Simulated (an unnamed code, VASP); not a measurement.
# BeSe: VASP beside the unnamed code, part 2 of 2

Aim: how closely do two programs agree when they are given the same cell, functional and k mesh?

VASP 6.6.1 and the unnamed code.

So far. Step 4 (Side by side): The walks stopped with 0.00 GPa left in the unnamed code and 0.01 GPa in VASP; each walk ends within a tolerance, so the volume difference is uncertain by about these residues over the bulk modulus, most in soft cells.

The database entry behind the starting cell differs from later determinations by our own check (about 1.3 % short), so it need not match the best structure at ambient conditions.

**6. VASP: band structure, HSE06, spin-orbit coupling**

Level of this step: HSE06, spin-orbit coupling; plane waves and PAW (Se, Be) (VASP).

The same cell, functional, mesh and smearing now go to VASP, with its own data sets and cutoff.

INCAR

```
SYSTEM = BeSe
PREC = Accurate
ENCUT = 350
EDIFF = 1E-06
NELM = 100
ISMEAR = 0
SIGMA = 0.03
LREAL = .FALSE.
ALGO = Normal
LHFCALC = .TRUE.
AEXX = 0.25
GGA = PE
HFSCREEN = 0.2
LASPH = .TRUE.
LNONCOLLINEAR = .TRUE.
MAGMOM = 0 0 0 0 0 0
NBANDS = 20
GGA_COMPAT = .FALSE.
LSORBIT = .TRUE.
PRECFOCK = Fast
LORBIT = 11
LWAVE = .FALSE.
LCHARG = .FALSE.
KPAR = 4
```

POSCAR

```
BeSe
1.0
    0.0000000000      2.5350000000      2.5350000000
    2.5350000000      0.0000000000      2.5350000000
    2.5350000000      2.5350000000      0.0000000000
Se Be
1 1
Direct
    0.7500000000      0.7500000000      0.7500000000
    0.0000000000      0.0000000000      0.0000000000
```

KPOINTS

```
Automatic mesh
0
Gamma
5 5 5
0 0 0
```

KPOINTS_OPT

```
Line mode
10
Line-mode
Reciprocal
  0.00000000   0.00000000   0.00000000 GAMMA
  0.50000000   0.00000000   0.50000000 X

  0.50000000   0.00000000   0.50000000 X
  0.50000000   0.25000000   0.75000000 W

  0.50000000   0.25000000   0.75000000 W
  0.37500000   0.37500000   0.75000000 K

  0.37500000   0.37500000   0.75000000 K
  0.00000000   0.00000000   0.00000000 GAMMA

  0.00000000   0.00000000   0.00000000 GAMMA
  0.50000000   0.50000000   0.50000000 L

  0.50000000   0.50000000   0.50000000 L
  0.62500000   0.25000000   0.62500000 U

  0.62500000   0.25000000   0.62500000 U
  0.50000000   0.25000000   0.75000000 W

  0.50000000   0.25000000   0.75000000 W
  0.50000000   0.50000000   0.50000000 L

  0.50000000   0.50000000   0.50000000 L
  0.37500000   0.37500000   0.75000000 K

  0.62500000   0.25000000   0.62500000 U
  0.50000000   0.00000000   0.50000000 X
```

PAW data sets: Se and Be (PBE family, release 64).

Command:

```sh
> mpirun -np 4 vasp_ncl
```

Numbers of over 12 decimals in the logs are rounded to 6 here.

What it wrote:

```text
[banner, memory and clock lines left out]
running    4 mpi-ranks, on    1 nodes
[...]
LDA part: xc-table for (Slater+PW92), standard interpolation
 found WAVECAR, reading the header
 POSCAR, INCAR and KPOINTS ok, starting setup
[...]
reading WAVECAR
 the WAVECAR file was read successfully
 initial charge from wavefunction
 entering main loop
       N       E                     dE             d eps       ncg     rms          rms(c)
DAV:   1    -0.101256656250E+02   -0.10126E+02   -0.42885E-01   600   0.557E+00    0.208E+00
DAV:   2    -0.101293833896E+02   -0.37178E-02   -0.83082E-03   616   0.633E-01    0.141E+00
DAV:   3    -0.101286103257E+02    0.77306E-03   -0.26431E-04   704   0.140E-01    0.802E-01
DAV:   4    -0.101283307155E+02    0.27961E-03   -0.80924E-05   640   0.783E-02    0.450E-01
DAV:   5    -0.101282430323E+02    0.87683E-04   -0.29476E-05   728   0.452E-02    0.251E-01
DAV:   6    -0.101282156596E+02    0.27373E-04   -0.10163E-05   700   0.264E-02    0.138E-01
DAV:   7    -0.101282081991E+02    0.74605E-05   -0.37828E-06   700   0.157E-02    0.756E-02
DAV:   8    -0.101282064364E+02    0.17627E-05   -0.14737E-06   688   0.982E-03    0.409E-02
DAV:   9    -0.101282063617E+02    0.74690E-07   -0.54334E-07   500   0.602E-03
   1 F= -.10128206E+02 E0= -.10128206E+02  d E =-.826733E-25  mag=     0.0000     0.0000     0.0000
 Start KPOINTS_OPT (optional k-point list driver)
k-point batch [1-14\100]
       N       E                     dE             ncg
DAV:   1     0.204881582427E+03   -0.20522E+04      560
DAV:   2    -0.230378648758E+03   -0.43526E+03      744
DAV:   3    -0.264100641556E+03   -0.33722E+02      776
DAV:   4    -0.264508655829E+03   -0.40801E+00      732
DAV:   5    -0.264511088595E+03   -0.24328E-02      736
DAV:   6    -0.264511102455E+03   -0.13860E-04      736
DAV:   7    -0.264511102576E+03   -0.12077E-06      596
[...]
k-point batch [99-100\100]
       N       E                     dE             ncg
DAV:   1     0.315308350679E+04   -0.50513E+03       80
DAV:   2     0.310273521758E+04   -0.50348E+02      100
DAV:   3     0.309995155256E+04   -0.27837E+01      128
DAV:   4     0.309991656682E+04   -0.34986E-01      112
DAV:   5     0.309991641387E+04   -0.15296E-03      112
DAV:   6     0.309991641317E+04   -0.69128E-06      112
```

From OUTCAR (step 6):

```text
 POSITION                                       TOTAL-FORCE (eV/Angst)
 -----------------------------------------------------------------------------------
      3.80250      3.80250      3.80250        -0.000000     -0.000000      0.000000
      0.00000      0.00000      0.00000         0.000000      0.000000     -0.000000
 -----------------------------------------------------------------------------------
    total drift:                               -0.000002     -0.000001     -0.000002

  FREE ENERGIE OF THE ION-ELECTRON SYSTEM (eV)
  ---------------------------------------------------
  free  energy   TOTEN  =       -10.1282063617 eV

  energy  without entropy=      -10.1282063617  energy(sigma->0) =      -10.12820636

 magnetization (x)
# of ion       s       p       d       tot
------------------------------------------
    1        0.000   0.000   0.000   0.000
    2        0.000   0.000   0.000   0.000
--------------------------------------------------
tot          0.000   0.000   0.000   0.000

 magnetization (y)
# of ion       s       p       d       tot
------------------------------------------
    1        0.000   0.000  -0.000  -0.000
    2       -0.000   0.000   0.000  -0.000
--------------------------------------------------
tot         -0.000   0.000  -0.000  -0.000

 magnetization (z)
# of ion       s       p       d       tot
------------------------------------------
    1        0.000  -0.000   0.000   0.000
    2        0.000  -0.000   0.000  -0.000
--------------------------------------------------
tot          0.000  -0.000   0.000  -0.000

[... 3 further parts left out ...]
[key lines of the parts left out:]
E-fermi :   3.5410
```

The k-mesh is coarse for exact exchange; levels may shift by about 0.1 eV on a finer one.

**7. Side by side**

What differs besides the data sets and the points named for the pairs above, as far as they apply: spin-orbit coupling enters by fully relativistic files in the unnamed code and inside the spheres in VASP; exact exchange at q = 0 is treated differently, which shows on coarse meshes; VASP keeps PBE cores, the unnamed code makes them for the functional; the data sets hold 18 valence electrons in the unnamed code (fully relativistic PAW (standard-fr) files) and 8 in VASP; the cutoff is 420 eV in the unnamed code and 350 eV in VASP; VASP takes a coarser grid for exact exchange (PRECFOCK = Fast). Total energies have different zeros and are not compared.

The two programs side by side:

| quantity | unnamed code | VASP | difference |
| --- | --- | --- | --- |
| gap over the path points (eV) | 3.231 | 3.240 | -0.009 |

Levels at points of the path, from each program's valence-band top (eV; 6 filled, then empty):

```
k (reciprocal lattice)                                                              unnamed                                                                 VASP
     0.000 0.000 0.000        -0.47 -0.47 0.00 0.00 0.00 0.00 5.68 5.68 5.92 5.92 5.95 5.95        -0.47 -0.47 0.00 0.00 0.00 0.00 5.68 5.68 5.92 5.92 5.95 5.95
     0.500 0.000 0.500  -6.02 -6.02 -3.32 -3.32 -3.11 -3.11 3.23 3.23 4.95 4.95 13.47 13.47  -6.01 -6.01 -3.31 -3.31 -3.10 -3.10 3.24 3.24 4.96 4.96 13.45 13.45
     0.500 0.222 0.722    -5.36 -5.22 -4.57 -4.39 -3.90 -3.89 6.68 6.68 8.00 8.02 8.80 8.80    -5.35 -5.21 -4.55 -4.38 -3.89 -3.88 6.68 6.68 8.00 8.02 8.80 8.80
     0.403 0.347 0.750  -5.55 -5.45 -4.82 -4.70 -2.84 -2.83 4.69 4.70 7.86 7.90 10.71 10.76  -5.54 -5.44 -4.81 -4.68 -2.84 -2.82 4.69 4.71 7.86 7.90 10.70 10.75
     0.125 0.125 0.250    -2.79 -2.77 -1.54 -1.50 -0.42 -0.41 6.10 6.10 6.51 6.51 6.94 6.95    -2.79 -2.76 -1.53 -1.50 -0.41 -0.41 6.10 6.10 6.51 6.51 6.94 6.95
     0.278 0.278 0.278    -4.51 -4.51 -1.11 -1.11 -0.83 -0.83 5.51 5.51 6.97 6.97 7.01 7.01    -4.50 -4.50 -1.10 -1.10 -0.83 -0.83 5.51 5.51 6.97 6.97 7.00 7.01
     0.556 0.389 0.556    -6.40 -6.39 -2.89 -2.86 -1.85 -1.84 5.64 5.65 7.64 7.64 8.15 8.15    -6.39 -6.38 -2.88 -2.85 -1.84 -1.84 5.64 5.65 7.64 7.64 8.15 8.15
     0.583 0.250 0.667  -5.53 -5.42 -4.79 -4.67 -3.00 -2.98 4.95 4.97 7.89 7.93 10.33 10.38  -5.52 -5.41 -4.78 -4.66 -2.99 -2.97 4.95 4.97 7.89 7.93 10.33 10.37
     0.500 0.306 0.694    -5.52 -5.43 -4.55 -4.43 -3.35 -3.30 6.72 6.75 7.54 7.56 9.47 9.50    -5.51 -5.42 -4.54 -4.42 -3.34 -3.29 6.72 6.76 7.54 7.56 9.46 9.50
     0.486 0.486 0.528    -6.72 -6.72 -1.61 -1.60 -1.33 -1.33 5.49 5.49 6.87 6.88 7.01 7.01    -6.71 -6.70 -1.60 -1.60 -1.33 -1.33 5.49 5.50 6.87 6.88 7.01 7.01
```

Among the levels compared (up to four filled and three empty ones at each point), filled levels agree within 13 meV and empty ones within 18 meV.

**8. Results**

```json
{
  "difference in volume (relaxation of cell and atoms, LDA)": "-0.32 %",
  "difference in gap over the path points (band structure, HSE06, spin-orbit coupling)": "-0.0094 eV"
}
```

In words: The difference in volume is -0.32 % (relaxation of cell and atoms, LDA), within the 1.2 % picked in this series as the mark of a large difference, as far as the stopping tolerances let one tell. Differences of this kind measure data sets and numerical settings, not the functional's error against experiment.

[Lines on the potential files, build, host, timing and source positions are cut from VASP's logs without a mark.]

[Logs are printed without paths, hosts, clocks, repeated set-up lines and the standing remarks that a program may print on its own settings, such as how far it seeks lower states.]

[Hosts, paths, dates, database ids (printed as entryN), source tags and the programs' standing remarks are cut or masked in the printed files.]
